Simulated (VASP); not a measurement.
# Which magnetic order does CaIrO3 take?

Wanted: the lowest of several collinear orders of CaIrO3. The start is a cell from a database of measured crystal structures.

Calculated with VASP 6.6.1; PBE, DFT+U (Ir d 2 eV), spin-polarised, from parallel moments; plane waves and PAW (Ca_sv, Ir, O), in the first sound run; inputs show where later runs differ.

## Step 1: Starting point

The structure is orthorhombic, space group Cmcm (No. 63). Conventional cell: a = 3.147 Å, b = 9.869 Å, c = 7.302 Å, α = 90.00°, β = 90.00°, γ = 90.00°. Nearest to Ca lie 8 O at 2.33 to 2.51 Å. Ir has 6 O at 1.97 to 2.05 Å nearest. Nearest to O lie 2 Ir at 1.97 Å and 2 Ca at 2.33 Å. Nearest to O lie 2 Ir at 2.05 Å and 3 Ca at 2.46 to 2.51 Å. Farther neighbours and most contacts between anions are not listed.

Coordinates:

```cif
data_structure
_symmetry_space_group_name_H-M 'Cmcm'
_symmetry_Int_Tables_number 63
_cell_length_a 3.1466
_cell_length_b 9.8690
_cell_length_c 7.3019
_cell_angle_alpha 90.000
_cell_angle_beta 90.000
_cell_angle_gamma 90.000
_cell_volume 226.75
loop_
_atom_site_label
_atom_site_type_symbol
_atom_site_symmetry_multiplicity
_atom_site_Wyckoff_symbol
_atom_site_fract_x
_atom_site_fract_y
_atom_site_fract_z
_atom_site_occupancy
Ca1 Ca 4 c 0.50000 0.25020 0.75000 1
Ir1 Ir 4 a 0.00000 0.00000 0.50000 1
O1 O 4 c 0.00000 0.07560 0.75000 1
O2 O 8 f 0.00000 0.37240 0.94950 1
```

## Step 2: Magnetic order, 10 atoms, start order ferro

Each run starts from other signs of the moments at the same geometry and cutoff; gentle mixing helps it keep them. Any wave vector in a name is a fraction of the reciprocal vectors of the first cell as typed.

File INCAR:

```
SYSTEM = CaIrO3
PREC = Normal
ENCUT = 480
EDIFF = 1E-06
NELM = 150
ISMEAR = -1
SIGMA = 0.02
LREAL = .FALSE.
ALGO = Normal
GGA = PE
NBANDS = 47
ISPIN = 2
MAGMOM = 0 0 1 1 0 0 0 0 0 0
LDAU = .TRUE.
LDAUTYPE = 2
LDAUL = -1 2 -1
LDAUU = 0 2 0
LDAUJ = 0 0 0
LDAUPRINT = 1
LASPH = .TRUE.
LMAXMIX = 4
LORBIT = 11
LWAVE = .FALSE.
LCHARG = .TRUE.
KPAR = 4
AMIX = 0.2
BMIX = 1E-04
AMIX_MAG = 0.8
BMIX_MAG = 1E-04
```

File POSCAR:

```
CaIrO3
1.0
    1.5733000000     -4.9345000000      0.0000000000
    1.5733000000      4.9345000000      0.0000000000
    0.0000000000      0.0000000000      7.3019000000
Ca Ir O
2 2 6
Direct
    0.2498000000      0.7502000000      0.2500000000
    0.7502000000      0.2498000000      0.7500000000
    0.0000000000      0.0000000000      0.0000000000
    0.0000000000      0.0000000000      0.5000000000
    0.9244000000      0.0756000000      0.2500000000
    0.0756000000      0.9244000000      0.7500000000
    0.6276000000      0.3724000000      0.4495000000
    0.3724000000      0.6276000000      0.9495000000
    0.3724000000      0.6276000000      0.5505000000
    0.6276000000      0.3724000000      0.0505000000
```

File KPOINTS:

```
Automatic mesh
0
Gamma
8 8 4
0 0 0
```

The projector-augmented-wave data sets are Ca_sv, Ir and O (PBE family, release 64).

Command:

```sh
> mpirun -np 4 vasp_std
```

What it wrote:

```text
[banner, memory and clock lines left out]
running    4 mpi-ranks, on    1 nodes
 distrk:  each k-point on    1 cores,    4 groups
 distr:  one band on    1 cores,    1 groups

 POSCAR found type information on POSCAR CaIrO
 POSCAR found :  3 types and      10 ions
 LDA part: xc-table for (Slater+PW92), standard interpolation
 POSCAR, INCAR and KPOINTS ok, starting setup
 FFT: planning ... GRIDC
 FFT: planning ... GRID_SOFT
 FFT: planning ... GRID
 WAVECAR not read
 entering main loop
       N       E                     dE             d eps       ncg     rms          rms(c)
DAV:   1     0.820180635048E+03    0.82018E+03   -0.35860E+04 11980   0.151E+03
DAV:   2     0.263648789374E+02   -0.79382E+03   -0.75826E+03 12265   0.460E+02
DAV:   3    -0.731282823008E+02   -0.99493E+02   -0.97528E+02 17544   0.155E+02
DAV:   4    -0.770135956908E+02   -0.38853E+01   -0.38538E+01 18072   0.305E+01
DAV:   5    -0.772049717064E+02   -0.19138E+00   -0.19120E+00 19751   0.528E+00    0.539E+01
DAV:   6    -0.646316876653E+02    0.12573E+02   -0.30424E+01 17953   0.336E+01    0.300E+01
DAV:   7    -0.645423853113E+02    0.89302E-01   -0.67608E+00 17542   0.153E+01    0.223E+01
DAV:   8    -0.645279742894E+02    0.14411E-01   -0.77619E-01 16449   0.735E+00    0.117E+01
DAV:   9    -0.645904262091E+02   -0.62452E-01   -0.15099E-01 17580   0.377E+00    0.600E+00
DAV:  10    -0.645915607133E+02   -0.11345E-02   -0.97704E-02 16785   0.271E+00    0.957E-01
DAV:  11    -0.645933139142E+02   -0.17532E-02   -0.13358E-02 14947   0.664E-01    0.527E-01
DAV:  12    -0.645944224721E+02   -0.11086E-02   -0.19121E-03 15321   0.254E-01    0.418E-01
DAV:  13    -0.645950218835E+02   -0.59941E-03   -0.11861E-03 15905   0.252E-01    0.229E-01
DAV:  14    -0.645951568770E+02   -0.13499E-03   -0.47944E-04 14148   0.119E-01    0.138E-01
DAV:  15    -0.645951389909E+02    0.17886E-04   -0.18533E-04 15562   0.784E-02    0.581E-02
DAV:  16    -0.645951487278E+02   -0.97368E-05   -0.59946E-05 15868   0.490E-02    0.216E-02
DAV:  17    -0.645951468141E+02    0.19137E-05   -0.82299E-06 14633   0.211E-02    0.295E-02
DAV:  18    -0.645951461557E+02    0.65839E-06   -0.36231E-06 11573   0.127E-02
   1 F= -.64595146E+02 E0= -.64593101E+02  d E =-.408987E-02  mag=     2.0000
```

The job ended after 72 s (4 MPI ranks of Intel Xeon 6975P-C (Granite Rapids), shared host; peak memory 2 GiB).

The logs omit lines about the potential files and the build; timing stands in the text.

Parts of OUTCAR (step 2):

```text
ion  position               nearest neighbor table
   1  0.250  0.750  0.250-   5 2.33   5 2.33  10 2.46   7 2.46   7 2.46  10 2.46   9 2.51   8 2.51
                             4 3.07   3 3.07
   2  0.750  0.250  0.750-   6 2.33   6 2.33   8 2.46   8 2.46   9 2.46   9 2.46  10 2.51   7 2.51
                             4 3.07   3 3.07
   3  0.000  0.000  0.000-   5 1.97   6 1.97  10 2.05   8 2.05  10 2.05   8 2.05   1 3.07   2 3.07

  LATTYP: Found a base centered orthorhombic cell.
 ALAT       =     3.1466000000
 B/A-ratio  =     3.1364011949
 C/A-ratio  =     2.3205682324

 Subroutine GETGRP returns: Found  8 space group operations
 (whereof  4 operations were pure point group operations)

The static configuration has the point symmetry C_2h.
 The point group associated with its full space group is D_2h.

 Found     63 irreducible k-points:

   k-points           NKPTS =     63   k-points in BZ     NKDIM =     63   number of bands    NBANDS=     47

   dimension x,y,z NGX =    28 NGY =   28 NGZ =   40
   dimension x,y,z NGXF=    56 NGYF=   56 NGZF=   80

   ENCUT  =  480.0 eV  35.28 Ry    5.94 a.u.   9.25  9.25 13.04*2*pi/ulx,y,z

   NELECT =      74.0000    total number of electrons

 k-points in reciprocal lattice and weights: Automatic mesh
   0.00000000  0.00000000  0.00000000       0.004
   0.12500000  0.00000000  0.00000000       0.016
   0.25000000  0.00000000  0.00000000       0.016
   0.37500000  0.00000000  0.00000000       0.016
   0.50000000  0.00000000  0.00000000       0.008
   0.12500000  0.12500000  0.00000000       0.008
   0.25000000  0.12500000  0.00000000       0.016
   0.37500000  0.12500000  0.00000000       0.016
   0.50000000  0.12500000  0.00000000       0.016
[...]
-0.37500000  0.37500000  0.50000000       0.008
   0.50000000  0.50000000  0.50000000       0.004

atom =   3  type =  2  l = 2

 onsite density matrix

spin component  1

  0.5132  0.0000  0.0000  0.1396  0.0000
  0.0000  0.8302 -0.1788  0.0000  0.0219
  0.0000 -0.1788  0.6320  0.0000  0.0536
  0.1396  0.0000  0.0000  0.9243  0.0000
  0.0000  0.0219  0.0536  0.0000  0.9270

spin component  2

  0.4549  0.0000  0.0000  0.0076  0.0000
  0.0000  0.7460 -0.1282  0.0000  0.0586
  0.0000 -0.1282  0.5919  0.0000  0.0279
  0.0076  0.0000  0.0000  0.4987  0.0000
  0.0000  0.0586  0.0279  0.0000  0.9031

 occupancies and eigenvectors

  o =  0.4536  v =  0.0000  0.0000  0.0000  0.0000  0.0000 -0.9862  0.0000  0.0000  0.1657  0.0000      0.0000  0.0000  0.0000  0.0000  0.0000  0.0000  0.0000  0.0000  0.0000  0.0000
  o =  0.4702  v = -0.9558  0.0000  0.0000  0.2940  0.0000  0.0000  0.0000  0.0000  0.0000  0.0000      0.0000  0.0000  0.0000  0.0000  0.0000  0.0000  0.0000  0.0000  0.0000  0.0000
  o =  0.4999  v =  0.0000  0.0000  0.0000  0.0000  0.0000 -0.1657  0.0000  0.0000 -0.9862  0.0000      0.0000  0.0000  0.0000  0.0000  0.0000  0.0000  0.0000  0.0000  0.0000  0.0000
  o =  0.5121  v =  0.0000  0.0000  0.0000  0.0000  0.0000  0.0000  0.5021  0.8540  0.0000 -0.1361      0.0000  0.0000  0.0000  0.0000  0.0000  0.0000  0.0000  0.0000  0.0000  0.0000
  o =  0.5186  v =  0.0000  0.5002  0.8547  0.0000 -0.1390  0.0000  0.0000  0.0000  0.0000  0.0000      0.0000  0.0000  0.0000  0.0000  0.0000  0.0000  0.0000  0.0000  0.0000  0.0000
  o =  0.8056  v =  0.0000  0.0000  0.0000  0.0000  0.0000  0.0000 -0.7909  0.5171  0.0000  0.3272      0.0000  0.0000  0.0000  0.0000  0.0000  0.0000  0.0000  0.0000  0.0000  0.0000
  o =  0.9233  v =  0.0000  0.0000  0.0000  0.0000  0.0000  0.0000  0.3498 -0.0567  0.0000  0.9351      0.0000  0.0000  0.0000  0.0000  0.0000  0.0000  0.0000  0.0000  0.0000  0.0000
  o =  0.9271  v =  0.0000 -0.6508  0.2652  0.0000 -0.7114  0.0000  0.0000  0.0000  0.0000  0.0000      0.0000  0.0000  0.0000  0.0000  0.0000  0.0000  0.0000  0.0000  0.0000  0.0000
  o =  0.9435  v =  0.0000 -0.5712  0.4463  0.0000  0.6889  0.0000  0.0000  0.0000  0.0000  0.0000      0.0000  0.0000  0.0000  0.0000  0.0000  0.0000  0.0000  0.0000  0.0000  0.0000
  o =  0.9672  v = -0.2940  0.0000  0.0000 -0.9558  0.0000  0.0000  0.0000  0.0000  0.0000  0.0000      0.0000  0.0000  0.0000  0.0000  0.0000  0.0000  0.0000  0.0000  0.0000  0.0000

atom =   4  type =  2  l = 2

 onsite density matrix

spin component  1

  0.5132  0.0000  0.0000 -0.1396  0.0000
  0.0000  0.8302  0.1788  0.0000 -0.0219
  0.0000  0.1788  0.6320  0.0000  0.0536
 -0.1396  0.0000  0.0000  0.9243  0.0000
  0.0000 -0.0219  0.0536  0.0000  0.9270

spin component  2

  0.4549  0.0000  0.0000 -0.0076  0.0000
  0.0000  0.7460  0.1282  0.0000 -0.0586
  0.0000  0.1282  0.5919  0.0000  0.0279
 -0.0076  0.0000  0.0000  0.4987  0.0000
  0.0000 -0.0586  0.0279  0.0000  0.9031

 occupancies and eigenvectors

  o =  0.4536  v =  0.0000  0.0000  0.0000  0.0000  0.0000 -0.9862  0.0000  0.0000 -0.1657  0.0000      0.0000  0.0000  0.0000  0.0000  0.0000  0.0000  0.0000  0.0000  0.0000  0.0000
  o =  0.4702  v =  0.9558 -0.0000  0.0000  0.2940 -0.0000  0.0000  0.0000  0.0000  0.0000  0.0000      0.0000  0.0000  0.0000  0.0000  0.0000  0.0000  0.0000  0.0000  0.0000  0.0000
  o =  0.4999  v =  0.0000  0.0000  0.0000  0.0000  0.0000 -0.1657  0.0000  0.0000  0.9862  0.0000      0.0000  0.0000  0.0000  0.0000  0.0000  0.0000  0.0000  0.0000  0.0000  0.0000
  o =  0.5121  v =  0.0000  0.0000  0.0000  0.0000  0.0000  0.0000 -0.5021  0.8540  0.0000 -0.1361      0.0000  0.0000  0.0000  0.0000  0.0000  0.0000  0.0000  0.0000  0.0000  0.0000
  o =  0.5186  v =  0.0000  0.5002 -0.8547  0.0000  0.1390  0.0000  0.0000  0.0000  0.0000  0.0000      0.0000  0.0000  0.0000  0.0000  0.0000  0.0000  0.0000  0.0000  0.0000  0.0000
  o =  0.8056  v =  0.0000  0.0000  0.0000  0.0000  0.0000  0.0000  0.7909  0.5171  0.0000  0.3272      0.0000  0.0000  0.0000  0.0000  0.0000  0.0000  0.0000  0.0000  0.0000  0.0000
  o =  0.9233  v =  0.0000  0.0000  0.0000  0.0000  0.0000  0.0000 -0.3498 -0.0567  0.0000  0.9351      0.0000  0.0000  0.0000  0.0000  0.0000  0.0000  0.0000  0.0000  0.0000  0.0000
  o =  0.9271  v = -0.0000 -0.6508 -0.2652  0.0000  0.7114  0.0000  0.0000  0.0000  0.0000  0.0000      0.0000  0.0000  0.0000  0.0000  0.0000  0.0000  0.0000  0.0000  0.0000  0.0000
  o =  0.9435  v = -0.0000 -0.5712 -0.4463  0.0000 -0.6889  0.0000  0.0000  0.0000  0.0000  0.0000      0.0000  0.0000  0.0000  0.0000  0.0000  0.0000  0.0000  0.0000  0.0000  0.0000
  o =  0.9672  v = -0.2940  0.0000  0.0000  0.9558  0.0000  0.0000  0.0000  0.0000  0.0000  0.0000      0.0000  0.0000  0.0000  0.0000  0.0000  0.0000  0.0000  0.0000  0.0000  0.0000

 average (electrostatic) potential at core
       1 -42.7086       2 -42.7086       3 -53.7128       4 -53.7128       5 -70.3058
       6 -70.3058       7 -70.0316       8 -70.0316       9 -70.0316      10 -70.0316

 E-fermi :   5.3436

 spin component 1
 k-point     1 :       0.0000    0.0000    0.0000
  band No.  band energies     occupation
    ...
     34       3.3376      1.00000
     35       3.5533      1.00000
     36       4.7693      1.00000
     37       4.8053      1.00000
     38       5.0343      1.00000
     39       7.9902      0.00000
     40       8.4231      0.00000
     41       8.7292      0.00000
     42       9.0582      0.00000
     43       9.6763      0.00000
    ...

 k-point     2 :       0.1250    0.0000    0.0000
  band No.  band energies     occupation
    ...
     34       3.9290      1.00000
     35       4.0787      1.00000
     36       4.6324      1.00000
     37       4.6443      1.00000
     38       4.9996      1.00000
     39       7.9692      0.00000
     40       8.2524      0.00000
     41       8.4688      0.00000
     42       9.1475      0.00000
     43      10.1585      0.00000
    ...

 k-point     3 :       0.2500    0.0000    0.0000
  band No.  band energies     occupation
    ...
     34       4.1491      1.00000
     35       4.3098      1.00000
     36       4.3291      1.00000
     37       4.4065      1.00000
     38       4.9676      1.00000
     39       7.9367      0.00000
     40       8.0854      0.00000
     41       8.1299      0.00000
     42       9.4209      0.00000
     43      10.8691      0.00000
    ...

 k-point     4 :       0.3750    0.0000    0.0000
  band No.  band energies     occupation
    ...
     34       3.7962      1.00000
     35       3.9475      1.00000
     36       3.9651      1.00000
     37       4.6950      1.00000
     38       5.0596      1.00000
     39       7.8990      0.00000
     40       7.9521      0.00000
     41       8.0942      0.00000
     42       9.8143      0.00000
     43      11.0832      0.00000
    ...

 k-point     5 :       0.5000    0.0000    0.0000
  band No.  band energies     occupation
    ...
     34       3.3903      1.00000
     35       3.4963      1.00000
     36       3.6459      1.00000
     37       4.8141      1.00000
     38       5.1306      0.99998
     39       7.8490      0.00000
     40       7.8928      0.00000
     41       8.1329      0.00000
     42      10.0735      0.00000
     43      11.0748      0.00000
    ...

 k-point     6 :       0.1250    0.1250    0.0000
  band No.  band energies     occupation
    ...
     34       4.1719      1.00000
     35       4.2966      1.00000
     36       4.3546      1.00000
     37       4.3700      1.00000
     38       4.9483      1.00000
     39       7.9544      0.00000
     40       8.1496      0.00000
     41       8.2254      0.00000
     42       9.3794      0.00000
     43      10.8899      0.00000
    ...

  Total        4.3517807      2.1957923      4.0878873      0.0000000      0.0000000      0.0000000
  in kB       61.4974370     31.0299637     57.7682117      0.0000000      0.0000000      0.0000000
  external PRESSURE =      50.0985374 kB  Pullay stress =       0.0000000 kB

  energy-cutoff  :      480.00
  volume of cell :      113.38
      direct lattice vectors                 reciprocal lattice vectors
     1.573300000 -4.934500000  0.000000000     0.317803343 -0.101327389  0.000000000
     1.573300000  4.934500000  0.000000000     0.317803343  0.101327389  0.000000000
     0.000000000  0.000000000  7.301900000     0.000000000  0.000000000  0.136950657

 POSITION                                       TOTAL-FORCE (eV/Angst)
 -----------------------------------------------------------------------------------
      1.57330      2.46922      1.82547         0.000000      0.053516      0.000000
      1.57330     -2.46922      5.47642         0.000000     -0.053516      0.000000
      0.00000      0.00000      0.00000         0.000000     -0.000000      0.000000
      0.00000      0.00000      3.65095         0.000000     -0.000000      0.000000
      1.57330     -4.18840      1.82547         0.000000      0.366006      0.000000
      1.57330      4.18840      5.47642         0.000000     -0.366006     -0.000000
      1.57330     -1.25928      3.28220         0.000000      0.020924      0.000033
      1.57330      1.25928      6.93315         0.000000     -0.020924      0.000033
      1.57330      1.25928      4.01970         0.000000     -0.020924     -0.000033
      1.57330     -1.25928      0.36875         0.000000      0.020924     -0.000033
 -----------------------------------------------------------------------------------
    total drift:                                0.000000     -0.000000      0.000000

  FREE ENERGIE OF THE ION-ELECTRON SYSTEM (eV)
  ---------------------------------------------------
  free  energy   TOTEN  =       -64.5951461557 eV

  energy  without entropy=      -64.5910562823  energy(sigma->0) =      -64.59310122

 total charge
# of ion       s       p       d       tot
------------------------------------------
    1        2.030   5.872   0.284   8.186
    2        2.030   5.872   0.284   8.186
    3        0.618   0.796   6.958   8.372
    4        0.618   0.796   6.958   8.372
    5        1.562   3.480   0.000   5.042
    6        1.562   3.480   0.000   5.042
    7        1.562   3.436   0.000   4.999
    8        1.562   3.436   0.000   4.999
    9        1.562   3.436   0.000   4.999
   10        1.562   3.436   0.000   4.999
--------------------------------------------------
tot         14.670  34.040  14.482  63.193

 magnetization (x)
# of ion       s       p       d       tot
------------------------------------------
    1        0.003   0.003   0.002   0.008
    2        0.003   0.003   0.002   0.008
    3        0.004   0.003   0.630   0.637
    4        0.004   0.003   0.630   0.637
    5        0.002   0.149   0.000   0.152
    6        0.002   0.149   0.000   0.152
    7        0.002   0.076   0.000   0.078
    8        0.002   0.076   0.000   0.078
    9        0.002   0.076   0.000   0.078
   10        0.002   0.076   0.000   0.078
--------------------------------------------------
tot          0.025   0.614   1.265   1.905

[... 6 further parts left out ...]
```

The magnetic state follows from one typed start and may not be the lowest.

This step gave:

- electronic cycles: 18
- electrons: 74
- free energy (TOTEN): -64.5951 eV
- energy at zero smearing: -64.5931 eV
- Fermi energy: 5.344 eV
- moment of the cell, from the last line of the log: 2 μB
- metallic: yes

Spin moment in the PAW sphere by atom:

```csv
atom,spin moment in the PAW sphere (μB)
Ca1,0.008
Ca2,0.008
Ir3,0.637
Ir4,0.637
O5,0.152
O6,0.152
O7,0.078
O8,0.078
O9,0.078
O10,0.078
```

Force by atom:

```csv
atom,x (eV/Å),y (eV/Å),z (eV/Å),size
Ca1,0.000,0.054,0.000,0.054
Ca2,0.000,-0.054,0.000,0.054
Ir3,0.000,0.000,0.000,0.000
Ir4,0.000,0.000,0.000,0.000
O5,0.000,0.366,0.000,0.366
O6,0.000,-0.366,0.000,0.366
O7,0.000,0.021,0.000,0.021
O8,0.000,-0.021,0.000,0.021
O9,0.000,-0.021,0.000,0.021
O10,0.000,0.021,0.000,0.021
```

Spin density in the bc plane of the conventional cell at fractional x = 0.000, with atoms of Ca and Ir and O within 0.2 Å of it.

Values in e/Å³, 11 rows by 16 columns, each cell a mean:
```
0.16 0.05 0.00 0.00 0.00 0.07 0.11 0.00 0.00 0.01 0.04 0.01 0.00 0.00 0.00 0.10
0.00 0.00 0.00 0.00 0.00 0.03 0.05 0.00 0.00 0.00 0.00 0.00 0.00 0.00 0.00 0.02
0.03 0.12 0.01 0.00 0.00 0.00 0.00 0.00 0.00 0.00 0.00 0.01 0.01 0.00 0.00 0.00
0.00 0.00 0.00 0.00 0.00 0.02 0.02 0.00 0.00 0.00 0.00 0.00 0.00 0.00 0.00 0.01
0.11 0.04 0.00 0.00 0.00 0.05 0.12 0.00 0.00 0.00 0.02 0.01 0.00 0.00 0.00 0.08
0.21 0.03 0.00 0.00 0.01 0.10 0.06 0.00 0.00 0.03 0.14 0.01 0.00 0.00 0.02 0.17
0.07 0.01 0.00 0.00 0.00 0.01 0.00 0.00 0.00 0.08 0.09 0.00 0.00 0.00 0.01 0.04
0.00 0.00 0.00 0.00 0.01 0.00 0.00 0.00 0.00 0.01 0.01 0.00 0.00 0.00 0.03 0.02
0.00 0.00 0.00 0.00 0.01 0.00 0.00 0.00 0.00 0.00 0.01 0.00 0.00 0.00 0.07 0.05
0.04 0.01 0.00 0.00 0.00 0.00 0.00 0.00 0.00 0.06 0.07 0.00 0.00 0.00 0.00 0.01
0.18 0.01 0.00 0.00 0.01 0.07 0.04 0.00 0.00 0.04 0.13 0.01 0.00 0.00 0.03 0.16
```
Columns run along b (9.9 Å), rows up along c (7.3 Å), edges of the conventional cell, whose origin can differ from the input's. Atoms in or near the plane, at fractional coordinates: Ca at (0.75, 0.75), Ca at (0.25, 0.25), Ir at (0.00, 0.50), Ir at (0.00, 0.00), O at (0.08, 0.75), O at (0.92, 0.25), O at (0.37, 0.95), O at (0.63, 0.45), O at (0.63, 0.05), O at (0.37, 0.55).

[end of part 1 of 3]

[Lines on the potential files, build, host, timing and source positions are cut from VASP's logs without a mark.]

[Logs are printed without paths, hosts, clocks, repeated set-up lines and the standing remarks that a program may print on its own settings, such as how far it seeks lower states.]

[Hosts, paths, dates, database ids (printed as entryN), source tags and the programs' standing remarks are cut or masked in the printed files.]

[Runs that stopped without an error message from VASP are left out.]

[In band tables of VASP the shares of atoms and orbitals are scaled to a sum of 1 inside the atoms' spheres.]
